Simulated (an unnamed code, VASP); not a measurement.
# Hf6Ga5As5O12 (amorphous HfO2 against GaAs(110), 10.6 A): VASP beside the unnamed code

Aim: how closely do two programs agree when they are given the same cell, functional and k mesh? Of the first pair: The structure shown is the start of the unnamed-code relaxation below; VASP solves that cell, so the two are compared at the walk's first step.

Method: plane waves, with VASP 6.6.1 beside it; PBE, in the unnamed code.

### 1. The starting structure

The cell holds 112 atoms: 20 Ga, 20 As, 24 Hf and 48 O. Cell: a = 11.460 Å, b = 8.103 Å, c = 20.922 Å, α = 90.0°, β = 90.0°, γ = 90.0°. It derives from GaAs (5 planes of zincblende GaAs(110)). A slab of 5 planes of zincblende GaAs(110) (starting lattice constant a = 5.73 A), 11.46 x 8.10 A in plane. 72 atoms (24 Hf, 48 O) packed at random between the slab and its periodic image at 8.5 g/cm^3 (a layer of 10.6 A) and pushed apart as soft spheres. Langevin MD at fixed cell with the MACE-MP-0b2 small potential (Batatia et al., arXiv:2401.00096), steps of 2 fs: 0.84 ps at 3200 K with the crystal held, 3200 to 600 K in 2.4 ps with the crystal held, 600 to 300 K in 1.2 ps with its inner planes held; soft walls kept the melt out of the crystal while it was held. Then all atoms and the cell's height relaxed. The structure's axis is c.

### 2. The unnamed code: relaxation, PBE

The unnamed code runs on its default PAW (the set named soft_2) files.

The two programs are compared at the cell with which this relaxation starts, whose forces are those of its first step.

Contents of input.yaml:

```yaml
crystal:
  lattice:
    - [11.46, 0.0, 0.0]
    - [0.0, 8.10344, 0.0]
    - [0.0, 0.0, 20.92227]
  atoms:
    - { symbol: Ga, position: [0.00699, 0.97354, 0.33682] }
    - { symbol: As, position: [0.14646, 0.97359, 0.05413] }
    - { symbol: Ga, position: [0.28029, 0.73698, 0.0448] }
    - { symbol: As, position: [0.39366, 0.73632, 0.14449] }
    - { symbol: Ga, position: [0.27, 0.23491, 0.02056] }
    - { symbol: As, position: [0.38056, 0.23414, 0.12801] }
    - { symbol: Ga, position: [0.00745, 0.98283, 0.14073] }
    - { symbol: As, position: [0.1302, 0.98407, 0.23833] }
    - { symbol: Ga, position: [0.00622, 0.485, 0.13416] }
    - { symbol: As, position: [0.13054, 0.48386, 0.23152] }
    - { symbol: Ga, position: [0.25555, 0.23262, 0.22635] }
    - { symbol: As, position: [0.38092, 0.22264, 0.32403] }
    - { symbol: Ga, position: [0.25575, 0.73474, 0.23566] }
    - { symbol: As, position: [0.38772, 0.71941, 0.32954] }
    - { symbol: Ga, position: [0.00155, 0.47498, 0.32703] }
    - { symbol: As, position: [0.14089, 0.50112, 0.04299] }
    - { symbol: As, position: [0.13683, 0.93372, 0.43138] }
    - { symbol: Ga, position: [0.26613, 0.68791, 0.42568] }
    - { symbol: Ga, position: [0.25072, 0.19853, 0.41698] }
    - { symbol: As, position: [0.12912, 0.45173, 0.41848] }
    - { symbol: Ga, position: [0.50736, 0.97665, 0.32752] }
    - { symbol: As, position: [0.62407, 0.98752, 0.02869] }
    - { symbol: Ga, position: [0.74476, 0.74319, 0.05204] }
    - { symbol: As, position: [0.88022, 0.73476, 0.14327] }
    - { symbol: Ga, position: [0.74374, 0.24265, 0.03551] }
    - { symbol: As, position: [0.88116, 0.23344, 0.13114] }
    - { symbol: Ga, position: [0.51333, 0.99015, 0.13095] }
    - { symbol: As, position: [0.63409, 0.98335, 0.2312] }
    - { symbol: Ga, position: [0.50701, 0.47809, 0.1442] }
    - { symbol: As, position: [0.64035, 0.47503, 0.23629] }
[... 76 atom lines left out ...]
    - { symbol: O, position: [0.64743, 0.8258, 0.61797] }
    - { symbol: O, position: [0.81711, 0.2932, 0.94422] }
    - { symbol: O, position: [0.31657, 0.40993, 0.95474] }
    - { symbol: O, position: [0.64657, 0.82495, 0.78497] }
    - { symbol: O, position: [0.80443, 0.95997, 0.71449] }
    - { symbol: O, position: [0.82592, 0.18607, 0.5045] }
kpoints:
  mp_grid: { grid: [1, 1, 1] }
hamiltonian:
  xc: pbe
scf:
  occupations: { method: fermi_dirac, width: 0.025 }
output:
  forces: true
relax:
  f_tol: 0.04
  max_steps: 250
  cell: { fix: [a, b, alpha, beta, gamma] }
```

On the command line:

```sh
$ dft run input.yaml --threads 4 --pin off --max-ram 15872MiB --backend cpu --events-out ev --progress --plain --runs-dir out
```

Numbers of over 12 decimals in the logs are rounded to 6 here.

Output:

```text
Engine: dft, aarch64-unknown-linux-gnu
Pseudopotentials: kind: paw
Pseudopotential: Ga, paw, valence charge 13, recommended cutoff 420 eV (normal), Ga.paw
Pseudopotential: As, paw, valence charge 15, recommended cutoff 420 eV (normal), As.paw
Pseudopotential: Hf, paw, valence charge 26, recommended cutoff 420 eV (normal), Hf.paw
Pseudopotential: O, paw, valence charge 6, recommended cutoff 420 eV (normal), O.paw
Functional definition: PBE
  parameter kappa = 0.804
  parameter beta = 0.066725
  exchange = pbe_x(kappa = kappa, mu = beta*pi^2/3)
  correlation = pbe_c(beta = beta)
Crystal: 112 atoms, lattice volume = 1942.955 Å³
Basis set: ecut = 420 eV, 38049 PW (Γ), exchange–correlation on 160×120×288 points (8 copies of the dense FFT grid, shifted against one another)
Bands: 884, of which v1, the nominal top of the filled ones, is band 736 counted from 1 (735 counted from 0)
Symmetry: 1 space group operations
Space group: P1 (ITA 1), of the structure as read, at distance tolerance 1.2e-4 Å
k-points: 1
Non-local potential: Ga, projectors of the file, l = 0: 2, l = 1: 2, l = 2: 3, l = 3: 1
Non-local potential: As, projectors of the file, l = 0: 2, l = 1: 2, l = 2: 3, l = 3: 1
Non-local potential: Hf, projectors of the file, l = 0: 3, l = 1: 2, l = 2: 2, l = 3: 3
Non-local potential: O, projectors of the file, l = 0: 2, l = 1: 2, l = 2: 1
PAW form: soft (Blöchl's): semilocal exchange-correlation on the pseudo side does not see the compensation charge
PAW one-centre angular grid: Ga, 590 points (default); XC on 64 Gauss nodes
PAW one-centre angular grid: As, 590 points (default); XC on 64 Gauss nodes
PAW one-centre angular grid: Hf, 590 points (default); XC on 64 Gauss nodes
PAW one-centre angular grid: O, 110 points (default); XC on 64 Gauss nodes
Initial density: superposition of atomic densities (neutral atoms: chi_scale 0, normalization atom), corrected by the library's trained network
Initial wavefunctions: pseudopotential atomic-orbital guess
Functional: x = pbe(κ = 0.804, μ = 0.219515), c = pbe(β = 0.066725)
SCF iter   1: F=—  HF=-577440.379861 eV  |F-HF|=—  |Δ(HF+E_count)|=         —  Δρ=5.79e-3  dr2=1.44e0  ethr=1.77e-3  ⟨swp⟩=6.0  Hψ=2773  notcnv=0  defer=118
preconditioner: auto → LDOS  [insulator: Δε(μ)=0.186 eV  Ē_g=14.014 eV  σ=0.025 eV  W_gap=0.95  n_scr=578 (ndim 8)  ℏωp=27.7 eV  f_vac=0.146  D(μ)=3.72/eV (n_scr^D=4)  ε∞_Penn≈4.9  β→1.0]
SCF iter   2: F=—  HF=-577440.585735 eV  |F-HF|=—  |Δ(HF+E_count)|=   2.06e-1  Δρ=6.01e-3  dr2=2.74e0  ethr=9.76e-5  ⟨swp⟩=3.0  Hψ=1568  notcnv=0  defer=128
SCF iter   3: F=—  HF=-577440.293157 eV  |F-HF|=—  |Δ(HF+E_count)|=   2.93e-1  Δρ=3.08e-3  dr2=2.86e-1  ethr=9.76e-5  ⟨swp⟩=8.0  Hψ=1339  notcnv=0  defer=129
SCF iter   4: F=—  HF=-577440.245425 eV  |F-HF|=—  |Δ(HF+E_count)|=   4.77e-2  Δρ=1.22e-3  dr2=4.12e-2  ethr=1.94e-5  ⟨swp⟩=2.0  Hψ=1547  notcnv=0  defer=132
SCF iter   5: F=—  HF=-577440.238547 eV  |F-HF|=—  |Δ(HF+E_count)|=   6.88e-3  Δρ=3.01e-4  dr2=2.85e-3  ethr=2.80e-6  ⟨swp⟩=2.0  Hψ=1296  notcnv=0  defer=132
SCF iter   6: F=—  HF=-577440.238408 eV  |F-HF|=—  |Δ(HF+E_count)|=   1.39e-4  Δρ=1.66e-4  dr2=9.08e-4  ethr=1.93e-7  ⟨swp⟩=2.0  Hψ=1308  notcnv=0  defer=132
SCF iter   7: F=—  HF=-577440.238346 eV  |F-HF|=—  |Δ(HF+E_count)|=   6.20e-5  Δρ=9.13e-5  dr2=3.52e-4  ethr=6.17e-8  ⟨swp⟩=2.0  Hψ=1267  notcnv=0  defer=132
SCF iter   8: F=—  HF=-577440.238306 eV  |F-HF|=—  |Δ(HF+E_count)|=   3.97e-5  Δρ=4.73e-5  dr2=1.01e-4  ethr=2.39e-8  ⟨swp⟩=2.0  Hψ=1258  notcnv=0  defer=132
SCF iter   9: F=—  HF=-577440.240582 eV  |F-HF|=—  |Δ(HF+E_count)|=   2.28e-3  Δρ=2.71e-5  dr2=2.63e-5  ethr=6.85e-9  ⟨swp⟩=2.0  Hψ=1258  notcnv=0  defer=132
SCF iter  10: F=—  HF=-577440.240460 eV  |F-HF|=—  |Δ(HF+E_count)|=   1.22e-4  Δρ=1.40e-5  dr2=6.52e-6  ethr=1.79e-9  ⟨swp⟩=2.0  Hψ=1484  notcnv=0  defer=132
SCF iter  11: F=—  HF=-577440.240460 eV  |F-HF|=—  |Δ(HF+E_count)|=   7.12e-8  Δρ=7.36e-6  dr2=1.58e-6  ethr=4.43e-10  ⟨swp⟩=2.0  Hψ=1483  notcnv=0  defer=132
SCF iter  12: F=—  HF=-577440.240460 eV  |F-HF|=—  |Δ(HF+E_count)|=   2.10e-7  Δρ=4.18e-6  dr2=4.64e-7  ethr=1.07e-10  ⟨swp⟩=2.0  Hψ=1399  notcnv=0  defer=132
SCF iter  13: F=—  HF=-577440.240460 eV  |F-HF|=—  |Δ(HF+E_count)|=   1.03e-7  Δρ=2.20e-6  dr2=1.13e-7  ethr=3.16e-11  ⟨swp⟩=2.0  Hψ=1483  notcnv=0  defer=132
SCF iter  14: F=-577440.240460 eV  HF=-577440.240460 eV  |F-HF|=1.05e-8  |Δ(HF+E_count)|=   1.44e-8  Δρ=1.15e-6  dr2=2.94e-8  ethr=6.79e-12  ⟨swp⟩=3.0  Hψ=2235  notcnv=0
SCF 1 converged in 14 iterations: F = -577440.240460 eV  dr2 = 2.94e-8
  greatest PAW one-centre occupation: 0.999 electrons in one spin orbital (limit 2), on the As atom at site 19 (counted from 0), in its partial waves of l = 2
[...]
- { symbol: As, position: [0.376637, 0.210345, 0.131799] }
    - { symbol: Ga, position: [-0.00569931, 0.964114, 0.154325] }
    - { symbol: As, position: [0.130269, 0.964499, 0.246578] }
    - { symbol: Ga, position: [0.00272283, 0.475893, 0.126822] }
    - { symbol: As, position: [0.127562, 0.467274, 0.223388] }
    - { symbol: Ga, position: [0.253043, 0.214757, 0.228986] }
    - { symbol: As, position: [0.377201, 0.214897, 0.326823] }
    - { symbol: Ga, position: [0.256606, 0.715209, 0.234784] }
    - { symbol: As, position: [0.390286, 0.709368, 0.328949] }
    - { symbol: Ga, position: [-0.00483216, 0.455322, 0.316017] }
    - { symbol: As, position: [0.141470, 0.474625, 0.034046] }
    - { symbol: As, position: [0.130960, 0.903836, 0.444769] }
    - { symbol: Ga, position: [0.268326, 0.669490, 0.421601] }
    - { symbol: Ga, position: [0.248122, 0.175558, 0.417227] }
    - { symbol: As, position: [0.125902, 0.436333, 0.407559] }
    - { symbol: Ga, position: [0.508650, 0.967887, 0.330612] }
    - { symbol: As, position: [0.620221, 0.988879, 0.021289] }
    - { symbol: Ga, position: [0.734492, 0.750948, 0.058885] }
    - { symbol: As, position: [0.869049, 0.718584, 0.147695] }
    - { symbol: Ga, position: [0.734968, 0.239564, 0.040143] }
    - { symbol: As, position: [0.880265, 0.221042, 0.128679] }
    - { symbol: Ga, position: [0.511243, 0.968916, 0.128510] }
    - { symbol: As, position: [0.628183, 0.960495, 0.230858] }
    - { symbol: Ga, position: [0.510636, 0.452691, 0.146759] }
    - { symbol: As, position: [0.635348, 0.446268, 0.243020] }
    - { symbol: Ga, position: [0.760887, 0.200587, 0.229210] }
    - { symbol: As, position: [0.878784, 0.201837, 0.328115] }
    - { symbol: Ga, position: [0.746901, 0.707335, 0.241442] }
    - { symbol: As, position: [0.873547, 0.706757, 0.335707] }
    - { symbol: Ga, position: [0.513382, 0.459831, 0.338253] }
    - { symbol: As, position: [0.611822, 0.492634, 0.045899] }
    - { symbol: As, position: [0.606878, 0.972263, 0.438385] }
    - { symbol: Ga, position: [0.734596, 0.731494, 0.423528] }
    - { symbol: Ga, position: [0.743254, 0.205970, 0.418103] }
    - { symbol: As, position: [0.628455, 0.458354, 0.438155] }
    - { symbol: Hf, position: [0.917776, 0.160184, 0.887309] }
    - { symbol: Hf, position: [0.500415, 0.320511, 0.665318] }
    - { symbol: Hf, position: [0.220644, 0.042044, 0.554668] }
    - { symbol: Hf, position: [0.960475, 0.311748, 0.543724] }
    - { symbol: Hf, position: [0.811299, 0.563812, 0.921002] }
    - { symbol: Hf, position: [0.471756, 0.559305, 0.935407] }
    - { symbol: Hf, position: [0.155906, 0.495087, 0.903971] }
    - { symbol: Hf, position: [0.913568, 0.487580, 0.751875] }
    - { symbol: Hf, position: [0.317451, 0.924271, 0.904484] }
    - { symbol: Hf, position: [0.423261, 0.262459, 0.820137] }
    - { symbol: Hf, position: [0.606849, 0.947501, 0.694567] }
    - { symbol: Hf, position: [0.386302, 0.639327, 0.766375] }
    - { symbol: Hf, position: [0.018924, 0.803310, 0.974041] }
    - { symbol: Hf, position: [0.776105, -0.016069, 0.551715] }
    - { symbol: Hf, position: [0.968868, 0.946182, 0.664296] }
    - { symbol: Hf, position: [0.603260, 0.897153, 0.880629] }
    - { symbol: Hf, position: [0.993795, 0.704835, 0.538000] }
    - { symbol: Hf, position: [0.194740, 0.429031, 0.645392] }
    - { symbol: Hf, position: [0.096830, 0.797138, 0.798389] }
    - { symbol: Hf, position: [0.728955, 0.595725, 0.611893] }
    - { symbol: Hf, position: [0.439026, 0.400487, 0.520798] }
    - { symbol: Hf, position: [0.305803, 0.00121251, 0.719190] }
    - { symbol: Hf, position: [0.819154, 0.859741, 0.793069] }
    - { symbol: Hf, position: [0.138349, 0.287783, 0.784580] }
    - { symbol: O, position: [0.649042, 0.679040, 0.918553] }
    - { symbol: O, position: [0.125337, 0.231935, 0.575897] }
    - { symbol: O, position: [0.453628, 0.815863, 0.709941] }
    - { symbol: O, position: [0.986742, 0.595839, 0.917301] }
    - { symbol: O, position: [0.472737, 0.124300, 0.736208] }
    - { symbol: O, position: [0.853075, 0.498758, 0.558092] }
    - { symbol: O, position: [0.613092, 0.148151, 0.639317] }
    - { symbol: O, position: [0.354749, 0.582244, 0.492308] }
    - { symbol: O, position: [0.973240, 0.946283, 0.832692] }
    - { symbol: O, position: [0.764534, 1.005875, 0.869072] }
    - { symbol: O, position: [0.854138, 0.720067, 0.994157] }
    - { symbol: O, position: [0.523908, 0.380729, 0.878677] }
    - { symbol: O, position: [0.158296, 0.783210, 0.898146] }
    - { symbol: O, position: [0.317448, 0.990741, 0.625562] }
    - { symbol: O, position: [0.447981, 0.724534, 0.859239] }
    - { symbol: O, position: [0.088558, 0.274090, 0.881162] }
    - { symbol: O, position: [0.336817, 0.196236, 0.497193] }
    - { symbol: O, position: [0.080675, 0.545389, 0.806044] }
    - { symbol: O, position: [0.928549, 0.273402, 0.797142] }
    - { symbol: O, position: [0.267618, 0.117107, 0.816948] }
    - { symbol: O, position: [0.894804, 0.122763, 0.606248] }
    - { symbol: O, position: [0.017866, 0.479225, 0.472657] }
    - { symbol: O, position: [0.051686, 0.381203, 0.702542] }
    - { symbol: O, position: [0.958319, 0.745542, 0.733175] }
[...]
- { symbol: O, position: [0.284950, 0.438602, 0.817344] }
    - { symbol: O, position: [0.971682, 0.024873, 0.958148] }
    - { symbol: O, position: [0.656485, 0.828747, 0.612649] }
    - { symbol: O, position: [0.817980, 0.323852, 0.934723] }
    - { symbol: O, position: [0.315328, 0.461568, 0.939847] }
    - { symbol: O, position: [0.639369, 0.857333, 0.786977] }
    - { symbol: O, position: [0.797971, 0.973775, 0.710142] }
    - { symbol: O, position: [0.844731, 0.172631, 0.493691] }
```

The job ended after 21 min (4 threads of Arm Neoverse V2, shared host; peak memory 4.2 GiB).

### 3. VASP: single point, PBE, start cell, pair 1

The same cell, functional, mesh and smearing now go to VASP, with its own data sets.

Lines of VASP's logs that name or quote its potential files are left out.

Contents of INCAR:

```
SYSTEM = Hf6Ga5As5O12
PREC = Accurate
ENCUT = 520
EDIFF = 1E-06
NELM = 120
ISMEAR = -1
SIGMA = 0.025
LREAL = Auto
ALGO = Normal
GGA = PE
NBANDS = 528
LASPH = .TRUE.
LORBIT = 11
LWAVE = .FALSE.
LCHARG = .FALSE.
ISIF = 2
GGA_COMPAT = .FALSE.
EFERMI = MIDGAP
NCORE = 4
```

Contents of POSCAR:

```
Hf6Ga5As5O12
1.0
   11.4600000000      0.0000000000      0.0000000000
    0.0000000000      8.1034400000      0.0000000000
    0.0000000000      0.0000000000     20.9222700000
Ga As Hf O
20 20 24 48
Direct
    0.0069895288      0.9735371645      0.3368181368
    0.2802879581      0.7369833059      0.0447991542
    0.2700000000      0.2349125803      0.0205618224
    0.0074520070      0.9828295144      0.1407304274
    0.0062216405      0.4850038996      0.1341584828
    0.2555497382      0.2326172588      0.2263521119
    0.2557504363      0.7347373461      0.2356579855
    0.0015532286      0.4749834638      0.3270295240
    0.2661256545      0.6879053834      0.4256803875
    0.2507242583      0.1985329687      0.4169815226
    0.5073560209      0.9766469549      0.3275218224
    0.7447643979      0.7431905462      0.0520402423
    0.7437434555      0.2426500350      0.0355123990
    0.5133333333      0.9901473942      0.1309513738
    0.5070069808      0.4780932542      0.1442004142
    0.7644066318      0.2264100185      0.2319203413
    0.7557242583      0.7324667055      0.2388603149
    0.5107766143      0.4687638830      0.3301123635
    0.7327574171      0.7510143840      0.4275778871
    0.7442408377      0.2204619273      0.4263495309
    0.1464572426      0.9735865262      0.0541289258
    0.3936561955      0.7363169222      0.1444919696
    0.3805584642      0.2341351327      0.1280119222
    0.1302006981      0.9840758986      0.2383297797
    0.1305410122      0.4838562388      0.2315188553
    0.3809162304      0.2226461848      0.3240279377
    0.3877225131      0.7194105220      0.3295388120
    0.1408900524      0.5011205118      0.0429876873
    0.1368324607      0.9337145706      0.4313776660
    0.1291186736      0.4517340784      0.4184823157
[... 76 atom lines left out ...]
    0.6474258290      0.8257974391      0.6179683180
    0.8171116928      0.2931964696      0.9442187678
    0.3165706806      0.4099246740      0.9547386589
    0.6465706806      0.8249459489      0.7849721851
    0.8044328098      0.9599750230      0.7144922611
    0.8259162304      0.1860691262      0.5045007067
```

Contents of KPOINTS:

```
Automatic mesh
0
Gamma
1 1 1
0 0 0
```

The projector-augmented-wave data sets are Ga_d, As, Hf_pv and O (PBE family, release 64).

On the command line:

```sh
$ mpirun -np 16 vasp_gam
```

Output:

```text
[banner, memory and clock lines left out]
running   16 mpi-ranks, on    1 nodes
[...]
LDA part: xc-table for (Slater+PW92), standard interpolation
 POSCAR, INCAR and KPOINTS ok, starting setup
[...]
entering main loop
       N       E                     dE             d eps       ncg     rms          rms(c)
DAV:   1     0.193810545396E+05    0.19381E+05   -0.37527E+05  1056   0.238E+03
DAV:   2     0.448972143149E+04   -0.14891E+05   -0.14178E+05  1056   0.750E+02
DAV:   3    -0.294942531414E+03   -0.47847E+04   -0.44962E+04  1480   0.316E+02
DAV:   4    -0.966768831903E+03   -0.67183E+03   -0.65971E+03  1512   0.120E+02
[...]
DAV:  20    -0.859970084089E+03   -0.37705E-05   -0.11735E-05  1104   0.109E-02    0.486E-03
DAV:  21    -0.859970085538E+03   -0.14488E-05   -0.55353E-06   928   0.702E-03    0.437E-03
DAV:  22    -0.859970086108E+03   -0.57032E-06   -0.25206E-06   816   0.413E-03
   1 F= -.85997009E+03 E0= -.85995725E+03  d E =-.256657E-01
```

Hardware: 16 MPI ranks of Intel Xeon Platinum 8488C (Sapphire Rapids), shared host.

OUTCAR, selected parts (step 3):

```text
  FREE ENERGIE OF THE ION-ELECTRON SYSTEM (eV)
  ---------------------------------------------------
  free  energy   TOTEN  =      -859.9700861083 eV

  energy  without entropy=     -859.9444203789  energy(sigma->0) =     -859.95725324
```

The run ends at a pressure of 0.29 GPa, with forces up to 1.9 eV/Å.

### 4. Differences

Known differences besides the potentials themselves: the data sets hold 1472 valence electrons in the unnamed code (on its default PAW (the set named soft_2) files) and 888 in VASP; the cutoff is 420 eV in the unnamed code and 520 eV in VASP (PREC = Accurate, projectors in real space). Total energies have different zeros and are not compared.

Forces on 9 of the 112 atoms, those with the largest forces and the largest differences (eV/Å; atoms numbered as in POSCAR):

```tsv
atom	unnamed code x, y, z	VASP x, y, z
Hf41	-0.119, -0.052, 1.900	-0.085, -0.110, 1.894
Hf46	0.140, -0.259, 1.405	0.094, -0.241, 1.249
Hf47	-0.217, 0.368, 1.817	-0.264, 0.379, 1.682
Hf49	-0.221, 0.426, 1.591	-0.147, 0.438, 1.537
Hf53	0.075, -0.011, 1.465	-0.051, -0.047, 1.341
Hf54	-0.217, 0.065, -1.355	-0.118, 0.045, -1.276
Hf56	0.188, 0.187, 1.442	0.147, 0.118, 1.307
Hf57	0.084, 0.347, -0.550	-0.034, 0.251, -0.337
O86	0.029, 0.019, 0.328	-0.078, 0.038, 0.523
```

The forces differ by 53 meV/Å r.m.s., which is 13.2 % of the r.m.s. force of 0.399 eV/Å (both taken over all components).

[end of part 1 of 2]

[Lines on the potential files, build, host, timing and source positions are cut from VASP's logs without a mark.]

[Logs are printed without paths, hosts, clocks, repeated set-up lines and the standing remarks that a program may print on its own settings, such as how far it seeks lower states.]

[Hosts, paths, dates, database ids (printed as entryN), source tags and the programs' standing remarks are cut or masked in the printed files.]

[VASP runs that did not converge can be left out without a line of their own.]
